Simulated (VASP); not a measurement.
# C on the N site in a supercell of GaN, part 8 of 17

Wanted: what C on the N site costs in GaN and how the lattice relaxes round it. The start is a cell from a database of measured crystal structures.

VASP 6.6.1, plane waves and PAW; the level of theory is named at each step.

So far. Step 8 (Relaxing the defect): The run ended after 16 ionic steps, 0.672 eV below its first step, once the forces on the free atoms met EDIFFG = -0.03. Step 8 (Relaxing the defect): The 4 first neighbours (Ga) lie 1.99 Å from the site in the perfect crystal and 1.96 Å on average from the atom on it after the relaxation (-1.4 %).

The database entry behind the starting cell differs from later determinations by our own check (about 0.3 % short, ideal inner coordinate), so it need not match the best structure at ambient conditions.

### Step 11. Perfect supercell, share of exact exchange, functional PBE, share of exact exchange 0

This step: PBE; plane waves and PAW (Ga, N) (VASP 6.6.1).

System of this step: GaN. The cell holds 72 atoms: 36 Ga and 36 N. Its edges and angles: a = 9.742 Å, b = 9.742 Å, c = 10.566 Å, α = 90.0°, β = 90.0°, γ = 120.0°. It derives from GaN.

A share of exact exchange opens the gap; host and defect cell are run at each share on the semilocal geometry.

The input, INCAR:

```
SYSTEM = GaN
PREC = Normal
ENCUT = 400
EDIFF = 1E-04
NELM = 100
ISMEAR = 0
SIGMA = 0.05
LREAL = Auto
ALGO = Normal
GGA = PE
NBANDS = 194
LORBIT = 11
LWAVE = .FALSE.
LCHARG = .FALSE.
ISYM = 0
```

The input, POSCAR:

```
GaN
1.0
    9.7424511399      0.0000000000      0.0000000000
   -4.8712255698      8.4372101820      0.0000000000
    0.0000000000      0.0000000000     10.5659880522
Ga N
36 36
Direct
    0.2222222222      0.1111111111      0.2495338676
    0.2222222222      0.1111111111      0.7495338676
    0.2222222222      0.4444444444      0.2495338676
    0.2222222222      0.4444444444      0.7495338676
    0.2222222222      0.7777777778      0.2495338676
    0.2222222222      0.7777777778      0.7495338676
    0.5555555556      0.1111111111      0.2495338676
    0.5555555556      0.1111111111      0.7495338676
    0.5555555556      0.4444444444      0.2495338676
    0.5555555556      0.4444444444      0.7495338676
    0.5555555556      0.7777777778      0.2495338676
    0.5555555556      0.7777777778      0.7495338676
    0.8888888889      0.1111111111      0.2495338676
    0.8888888889      0.1111111111      0.7495338676
    0.8888888889      0.4444444444      0.2495338676
    0.8888888889      0.4444444444      0.7495338676
    0.8888888889      0.7777777778      0.2495338676
    0.8888888889      0.7777777778      0.7495338676
    0.1111111111      0.2222222222      0.4995338676
    0.1111111111      0.2222222222      0.9995338676
    0.1111111111      0.5555555556      0.4995338676
    0.1111111111      0.5555555556      0.9995338676
    0.1111111111      0.8888888889      0.4995338676
    0.1111111111      0.8888888889      0.9995338676
    0.4444444444      0.2222222222      0.4995338676
    0.4444444444      0.2222222222      0.9995338676
    0.4444444444      0.5555555556      0.4995338676
    0.4444444444      0.5555555556      0.9995338676
    0.4444444444      0.8888888889      0.4995338676
    0.4444444444      0.8888888889      0.9995338676
    0.7777777778      0.2222222222      0.4995338676
    0.7777777778      0.2222222222      0.9995338676
    0.7777777778      0.5555555556      0.4995338676
    0.7777777778      0.5555555556      0.9995338676
    0.7777777778      0.8888888889      0.4995338676
    0.7777777778      0.8888888889      0.9995338676
    0.2222222222      0.1111111111      0.4379661324
    0.2222222222      0.1111111111      0.9379661324
    0.2222222222      0.4444444444      0.4379661324
    0.2222222222      0.4444444444      0.9379661324
    0.2222222222      0.7777777778      0.4379661324
    0.2222222222      0.7777777778      0.9379661324
    0.5555555556      0.1111111111      0.4379661324
    0.5555555556      0.1111111111      0.9379661324
    0.5555555556      0.4444444444      0.4379661324
    0.5555555556      0.4444444444      0.9379661324
    0.5555555556      0.7777777778      0.4379661324
    0.5555555556      0.7777777778      0.9379661324
    0.8888888889      0.1111111111      0.4379661324
    0.8888888889      0.1111111111      0.9379661324
    0.8888888889      0.4444444444      0.4379661324
    0.8888888889      0.4444444444      0.9379661324
    0.8888888889      0.7777777778      0.4379661324
    0.8888888889      0.7777777778      0.9379661324
    0.1111111111      0.2222222222      0.1879661324
    0.1111111111      0.2222222222      0.6879661324
    0.1111111111      0.5555555556      0.1879661324
    0.1111111111      0.5555555556      0.6879661324
    0.1111111111      0.8888888889      0.1879661324
    0.1111111111      0.8888888889      0.6879661324
    0.4444444444      0.2222222222      0.1879661324
    0.4444444444      0.2222222222      0.6879661324
    0.4444444444      0.5555555556      0.1879661324
    0.4444444444      0.5555555556      0.6879661324
    0.4444444444      0.8888888889      0.1879661324
    0.4444444444      0.8888888889      0.6879661324
    0.7777777778      0.2222222222      0.1879661324
    0.7777777778      0.2222222222      0.6879661324
    0.7777777778      0.5555555556      0.1879661324
    0.7777777778      0.5555555556      0.6879661324
    0.7777777778      0.8888888889      0.1879661324
    0.7777777778      0.8888888889      0.6879661324
```

The input, KPOINTS:

```
Automatic mesh
0
Gamma
1 1 1
0 0 0
```

The projector-augmented-wave data sets are Ga and N (PBE family, release 64).

Launch:

```bash
$ export OMP_NUM_THREADS=5
$ mpirun -np 1 vasp_gam
```

Log:

```text
[... set-up lines as in an earlier step ...]
 entering main loop
       N       E                     dE             d eps       ncg     rms          rms(c)
DAV:   1     0.192103415408E+04    0.19210E+04   -0.12976E+05   396   0.115E+03
DAV:   2    -0.283291122372E+03   -0.22043E+04   -0.20592E+04   488   0.277E+02
DAV:   3    -0.500809580159E+03   -0.21752E+03   -0.21408E+03   480   0.909E+01
DAV:   4    -0.507239095008E+03   -0.64295E+01   -0.63901E+01   496   0.158E+01
DAV:   5    -0.507426655345E+03   -0.18756E+00   -0.18694E+00   488   0.243E+00    0.537E+01
DAV:   6    -0.433931855457E+03    0.73495E+02   -0.34492E+02   464   0.314E+01    0.222E+01
DAV:   7    -0.433835704422E+03    0.96151E-01   -0.16125E+01   448   0.722E+00    0.128E+01
DAV:   8    -0.433043772226E+03    0.79193E+00   -0.10124E+00   488   0.241E+00    0.326E+00
DAV:   9    -0.432971764220E+03    0.72008E-01   -0.14645E-01   488   0.863E-01    0.684E-01
DAV:  10    -0.432984805400E+03   -0.13041E-01   -0.52272E-02   480   0.407E-01    0.343E-01
DAV:  11    -0.432983679765E+03    0.11256E-02   -0.89422E-03   504   0.182E-01    0.913E-02
DAV:  12    -0.432983783595E+03   -0.10383E-03   -0.89908E-04   448   0.666E-02    0.451E-02
DAV:  13    -0.432983792263E+03   -0.86681E-05   -0.21842E-04   312   0.329E-02
   1 F= -.43298379E+03 E0= -.43298379E+03  d E =-.489254E-15
```

Wall time 10 s (1 × NVIDIA H100 80GB HBM3, 81559 MiB with 1 MPI rank of AMD EPYC 7R13 (Zen 3), card shared with another run, shared host); peak memory 1.8 GiB.

From OUTCAR (step 11):

```text
   k-points           NKPTS =      1   k-points in BZ     NKDIM =      1   number of bands    NBANDS=    194

   NELECT =     288.0000    total number of electrons

 E-fermi :   2.9089

 k-point     1 :       0.0000    0.0000    0.0000
  band No.  band energies     occupation
    ...
    140       2.1295      2.00000
    141       2.1295      2.00000
    142       2.5927      2.00000
    143       2.6239      2.00000
    144       2.6248      2.00000
    145       4.2004      0.00000
    146       6.5344      0.00000
    147       6.5541      0.00000
    148       6.5542      0.00000
    149       7.2343      0.00000
    ...

  Total      -10.9323606    -11.1112232    -23.0441455     -0.1554946     -0.0002238      0.0001067
  in kB      -20.1672792    -20.4972328    -42.5102805     -0.2868459     -0.0004129      0.0001967
  external PRESSURE =     -27.7249308 kB  Pullay stress =       0.0000000 kB

 POSITION                                       TOTAL-FORCE (eV/Angst)
 -----------------------------------------------------------------------------------
      1.62374      0.93747      2.63657         0.000230     -0.000075     -0.000092
      1.62374      0.93747      7.91957         0.000115     -0.000212      0.000207
      0.00000      3.74987      2.63657         0.000080     -0.000100      0.000027
      0.00000      3.74987      7.91957         0.000010     -0.000045      0.000034
     -1.62374      6.56227      2.63657         0.000204     -0.000179     -0.000026
     -1.62374      6.56227      7.91957         0.000225     -0.000131      0.000155
      4.87123      0.93747      2.63657         0.000236     -0.000049      0.000002
      4.87123      0.93747      7.91957         0.000304     -0.000230      0.000059
      3.24748      3.74987      2.63657         0.000169     -0.000165      0.000101
      3.24748      3.74987      7.91957         0.000182     -0.000115      0.000195
      1.62374      6.56227      2.63657         0.000177     -0.000088      0.000183
      1.62374      6.56227      7.91957         0.000083      0.000049      0.000098
      8.11871      0.93747      2.63657         0.000081     -0.000042      0.000023
      8.11871      0.93747      7.91957         0.000101     -0.000100      0.000021
      6.49497      3.74987      2.63657         0.000247     -0.000211     -0.000160
      6.49497      3.74987      7.91957         0.000347     -0.000142      0.000113
      4.87123      6.56227      2.63657         0.000184     -0.000068      0.000005
      4.87123      6.56227      7.91957         0.000188      0.000018      0.000143
      0.00000      1.87494      5.27807        -0.000266      0.000134      0.031423
      0.00000      1.87494     10.56106        -0.000107      0.000024      0.031494
     -1.62374      4.68734      5.27807        -0.000057      0.000136      0.031605
     -1.62374      4.68734     10.56106        -0.000257      0.000270      0.031481
     -3.24748      7.49974      5.27807        -0.000155      0.000067      0.031526
     -3.24748      7.49974     10.56106        -0.000046      0.000087      0.031360
[...]
-----------------------------------------------------------------------------------
    total drift:                                0.000553      0.000306      0.057602

  FREE ENERGIE OF THE ION-ELECTRON SYSTEM (eV)
  ---------------------------------------------------
  free  energy   TOTEN  =      -432.9837922632 eV

  energy  without entropy=     -432.9837922632  energy(sigma->0) =     -432.98379226

[... 5 parts as in an earlier step ...]

[... 3 further parts left out ...]
```

Numbers from this step:

* electronic cycles: 13
* free energy (TOTEN): -432.9838 eV
* Fermi energy: 2.909 eV
* labelled metallic, from the levels on this mesh: no
* gap on the k-mesh: 1.576 eV
* least direct gap on the k-mesh: 1.576 eV

Energy at zero smearing: -432.98379 eV.

The run ends at a pressure of -2.77 GPa, with forces up to 0.032 eV/Å.

### Step 12. Defect, share of exact exchange, functional PBE, share of exact exchange 0

This step: PBE; plane waves and PAW (Ga, C, N) (VASP 6.6.1).

System of this step: Ga36CN35. The cell holds 72 atoms: 36 Ga, 1 C and 35 N. Its edges and angles: a = 9.742 Å, b = 9.742 Å, c = 10.566 Å, α = 90.0°, β = 90.0°, γ = 120.0°. It derives from GaN. Nearest the centre at fractional (0.222, 0.111, 0.438): C37 at 0.00 Å, Ga25 at 1.96 Å, Ga23 at 1.96 Å, Ga19 at 1.96 Å, Ga1 at 1.96 Å, N53 at 3.26 Å, N43 at 3.26 Å, N39 at 3.26 Å. The cell carries charge −1.

This cell carries charge -1, set by NELECT and balanced by a uniform background.

INCAR, as its differences from that of step 11:

```diff
@@ -1,2 +1,2 @@
-SYSTEM = GaN
+SYSTEM = Ga36CN35
 PREC = Normal
@@ -10,2 +10,3 @@
 GGA = PE
+NELECT = 288
 NBANDS = 194
```

The input, POSCAR:

```
Ga36CN35
1.0
    9.7424511399      0.0000000000      0.0000000000
   -4.8712255698      8.4372101820      0.0000000000
    0.0000000000      0.0000000000     10.5659880522
Ga C N
36 1 35
Direct
    0.2220673183      0.1110455081      0.2522020163
    0.2220235360      0.1107959514      0.7473423536
    0.2213455365      0.4429051721      0.2502312880
    0.2220126724      0.4441967820      0.7495223191
    0.2215643496      0.7782816603      0.2502670909
    0.2222433283      0.7774582852      0.7494098334
    0.5548517615      0.1119141622      0.2502101767
    0.5555160381      0.1110545503      0.7493743004
    0.5550110253      0.4430575026      0.2502349110
    0.5556912929      0.4443044810      0.7495171429
    0.5556591401      0.7776668066      0.2504766758
    0.5556812671      0.7775719020      0.7491153431
    0.8900608851      0.1118236799      0.2502059189
    0.8886577711      0.1109783107      0.7493530600
    0.8889055927      0.4443887003      0.2497862830
    0.8888946307      0.4442828953      0.7494722354
    0.8904703287      0.7782905495      0.2502480381
    0.8890008382      0.7774880204      0.7494174039
    0.1126201349      0.2205698573      0.4992685582
    0.1109150457      0.2219492641      0.9984634216
    0.1112758304      0.5556051030      0.4995149905
    0.1112725405      0.5555429716      0.9998783780
    0.1130454997      0.8922573248      0.4991939701
    0.1112059620      0.8887507867      0.9984818519
    0.4410292918      0.2206921948      0.4991826449
    0.4442215641      0.2220689551      0.9985382671
    0.4439515467      0.5544958889      0.4988533147
    0.4444690744      0.5555130340      0.0000304886
    0.4440877212      0.8894702717      0.4986077873
    0.4445424198      0.8888613982      0.9999629462
    0.7776526401      0.2220815403      0.4995186903
    0.7776057558      0.2220295829      0.9998478198
    0.7777801552      0.5556792577      0.4995250917
    0.7776681873      0.5555593182      0.9999077864
    0.7791377917      0.8894701147      0.4985996092
    0.7778254277      0.8888106682      0.9999495550
    0.2221422891      0.1111986761      0.4383060754
    0.2220223619      0.1109172180      0.9366200317
    0.2216958636      0.4458393842      0.4383436333
    0.2226709157      0.4450493500      0.9379298185
    0.2218097894      0.7758037436      0.4383325983
    0.2228101691      0.7773709145      0.9378597952
    0.5574838854      0.1118169901      0.4383283907
    0.5557219044      0.1105728359      0.9378388097
    0.5576249151      0.4459276107      0.4383530104
    0.5558335435      0.4451106295      0.9379433306
    0.5557645272      0.7778018340      0.4385826833
    0.5556257681      0.7777238441      0.9379693434
    0.8874256812      0.1117646312      0.4382892098
    0.8879691126      0.1105508293      0.9377964728
    0.8889865685      0.4444825569      0.4382642957
    0.8888682325      0.4443674127      0.9380898964
    0.8877812356      0.7758056899      0.4383212036
    0.8881631390      0.7773677060      0.9378713789
    0.1103140345      0.2226631594      0.1850861683
    0.1099730744      0.2229622348      0.6901952551
    0.1112093857      0.5555531441      0.1880587539
    0.1109590833      0.5552703946      0.6883748326
    0.1107001160      0.8876755234      0.1850951284
    0.1102165814      0.8866588670      0.6901271463
    0.4454216421      0.2227533887      0.1851414150
    0.4462321114      0.2230740573      0.6901569760
    0.4443525972      0.5553891677      0.1884433172
    0.4444146894      0.5554132622      0.6879426879
    0.4445459900      0.8888991198      0.1884018916
    0.4445898924      0.8886573549      0.6877648230
    0.7775871331      0.2221032973      0.1880302653
    0.7777250952      0.2222204342      0.6883310793
    0.7777719388      0.5555322344      0.1880686608
    0.7778728099      0.5553040808      0.6883955753
    0.7779434345      0.8888048762      0.1883877750
    0.7777882271      0.8886414147      0.6877478793
```

KPOINTS is that of step 11.

The projector-augmented-wave data sets are Ga, C and N (PBE family, release 64).

Log:

```text
[... set-up lines as in an earlier step ...]
 entering main loop
       N       E                     dE             d eps       ncg     rms          rms(c)
DAV:   1     0.191995823802E+04    0.19200E+04   -0.12963E+05   396   0.115E+03
DAV:   2    -0.279602067202E+03   -0.21996E+04   -0.20554E+04   488   0.276E+02
DAV:   3    -0.496764857927E+03   -0.21716E+03   -0.21379E+03   472   0.908E+01
DAV:   4    -0.503198157062E+03   -0.64333E+01   -0.63766E+01   488   0.161E+01
DAV:   5    -0.503447488514E+03   -0.24933E+00   -0.24865E+00   512   0.268E+00BRMIX: very serious problems
 the old and the new charge density differ
 old charge density:   287.00000 new  287.99997
    0.539E+01
DAV:   6    -0.428461678973E+03    0.74986E+02   -0.34836E+02   464   0.315E+01    0.223E+01
DAV:   7    -0.428269772224E+03    0.19191E+00   -0.16823E+01   472   0.745E+00    0.128E+01
DAV:   8    -0.427464773423E+03    0.80500E+00   -0.11767E+00   480   0.258E+00    0.342E+00
DAV:   9    -0.427383534996E+03    0.81238E-01   -0.17841E-01   488   0.944E-01    0.700E-01
DAV:  10    -0.427394788389E+03   -0.11253E-01   -0.39889E-02   512   0.373E-01    0.323E-01
DAV:  11    -0.427395262719E+03   -0.47433E-03   -0.49309E-03   480   0.158E-01    0.999E-02
DAV:  12    -0.427395383974E+03   -0.12125E-03   -0.14560E-03   496   0.829E-02    0.382E-02
DAV:  13    -0.427395411307E+03   -0.27334E-04   -0.91142E-05   288   0.276E-02
   1 F= -.42739541E+03 E0= -.42739541E+03  d E =-.631522E-14
```

The job ended after 16 s (1 × NVIDIA H100 80GB HBM3, 81559 MiB with 1 MPI rank; peak memory 1.8 GiB).

OUTCAR, selected parts (step 12):

```text
NELECT = 288

 E-fermi :   3.2851

 k-point     1 :       0.0000    0.0000    0.0000
  band No.  band energies     occupation
    ...
    140       2.4063      2.00000
    141       2.4069      2.00000
    142       2.7944      2.00000
    143       3.0116      2.00000
    144       3.0124      2.00000
    145       4.2738      0.00000
    146       6.4771      0.00000
    147       6.5548      0.00000
    148       6.6662      0.00000
    149       7.1625      0.00000
    ...

  Total        1.0481239      0.8211882    -10.5191460     -0.1354354      0.0074582     -0.0060929
  in kB        1.9335081      1.5148724    -19.4050089     -0.2498421      0.0137584     -0.0112398
  external PRESSURE =      -5.3188761 kB  Pullay stress =       0.0000000 kB

 POSITION                                       TOTAL-FORCE (eV/Angst)
 -----------------------------------------------------------------------------------
      1.62255      0.93691      2.66476        -0.001763     -0.001090      0.067326
      1.62334      0.93481      7.89641         0.003659      0.008117      0.008706
     -0.00104      3.73688      2.64394        -0.002127      0.000969      0.010336
     -0.00084      3.74778      7.91944        -0.006511     -0.005571      0.017307
     -1.63261      6.56653      2.64432        -0.007029     -0.004869      0.010650
     -1.62198      6.55958      7.91826        -0.008617     -0.003498      0.022451
      4.86046      0.94424      2.64372         0.002649      0.005426      0.015271
      4.87112      0.93699      7.91788        -0.000804      0.012880      0.021799
      3.24893      3.73817      2.64398         0.000337     -0.005553      0.015960
      3.24949      3.74869      7.91939         0.004116     -0.011482      0.018528
      1.62529      6.56134      2.64653        -0.000822      0.001897      0.016522
      1.62597      6.56054      7.91514        -0.004205      0.001396      0.021736
      8.12666      0.94348      2.64367         0.005984      0.004437      0.014419
      8.11710      0.93635      7.91766         0.006664      0.012865      0.027969
      6.49540      3.74940      2.63924        -0.003599      0.002758      0.016729
      6.49581      3.74851      7.91891         0.000091     -0.000254      0.016705
      4.88413      6.56660      2.64412        -0.001766      0.000694      0.005989
      4.87373      6.55983      7.91834         0.004593     -0.001472      0.022582
      0.02275      1.86099      5.27527         0.031910     -0.012074     -0.005638
     -0.00058      1.87263     10.54975        -0.003902      0.003770      0.027699
     -1.62238      4.68776      5.27787         0.009017     -0.000107      0.017551
     -1.62211      4.68723     10.56470        -0.000788      0.002755      0.016723
     -3.24505      7.52816      5.27448        -0.001770      0.027026      0.003282
     -3.24589      7.49858     10.54995         0.000735     -0.006012      0.028230
[...]
-----------------------------------------------------------------------------------
    total drift:                               -0.014817     -0.022773     -0.184645

  FREE ENERGIE OF THE ION-ELECTRON SYSTEM (eV)
  ---------------------------------------------------
  free  energy   TOTEN  =      -427.3954113074 eV

  energy  without entropy=     -427.3954113074  energy(sigma->0) =     -427.39541131

[... 6 parts as in an earlier step ...]

[... 3 further parts left out ...]
```

This step gave:

```
free energy (TOTEN)            : -427.3954 eV
Fermi energy                   : 3.285 eV
gap on the k-mesh              : 1.261 eV
least direct gap on the k-mesh : 1.261 eV
```

Force (size) by element, in eV/Å:

| element | atoms | mean | spread (r.m.s.) | least | largest |
| --- | --- | --- | --- | --- | --- |
| Ga | 36 | 0.0212 | 0.0098 | 0.0063 | 0.0674 |
| C | 1 | 0.0485 | 0.0000 | 0.0485 | 0.0485 |
| N | 35 | 0.0243 | 0.0105 | 0.0073 | 0.0447 |

The atoms nearest the centre:

| atom | distance (Å) | force (eV/Å) |
| --- | --- | --- |
| C37 | 0.00 | 0.0009, -0.0083, 0.0478 |
| Ga25 | 1.96 | -0.0135, -0.0182, 0.0073 |
| Ga23 | 1.96 | -0.0018, 0.0270, 0.0033 |
| Ga19 | 1.96 | 0.0319, -0.0121, -0.0056 |
| Ga1 | 1.96 | -0.0018, -0.0011, 0.0673 |
| N53 | 3.26 | -0.0314, -0.0197, -0.0214 |
| N43 | 3.26 | 0.0313, -0.0126, -0.0230 |
| N39 | 3.26 | -0.0068, 0.0300, -0.0189 |
| N41 | 3.26 | 0.0202, -0.0240, -0.0210 |
| N45 | 3.26 | 0.0060, 0.0325, -0.0226 |
| N49 | 3.26 | -0.0223, -0.0186, -0.0195 |
| N62 | 3.27 | 0.0105, 0.0036, -0.0069 |
| N56 | 3.27 | -0.0057, 0.0032, -0.0075 |
| N61 | 3.27 | 0.0250, 0.0155, -0.0336 |

Energy at zero smearing: -427.39541 eV.

The run ends at a pressure of -0.53 GPa, with forces up to 0.067 eV/Å.

(Continued in part 9 of 17.)

[Lines on the potential files, build, host, timing and source positions are cut from VASP's logs without a mark.]

[Logs are printed without paths, hosts, clocks, repeated set-up lines and the standing remarks that a program may print on its own settings, such as how far it seeks lower states.]

[Hosts, paths, dates, database ids (printed as entryN), source tags and the programs' standing remarks are cut or masked in the printed files.]

[In band tables of VASP the shares of atoms and orbitals are scaled to a sum of 1 inside the atoms' spheres.]

[Runs that stopped without an error message from VASP are left out.]
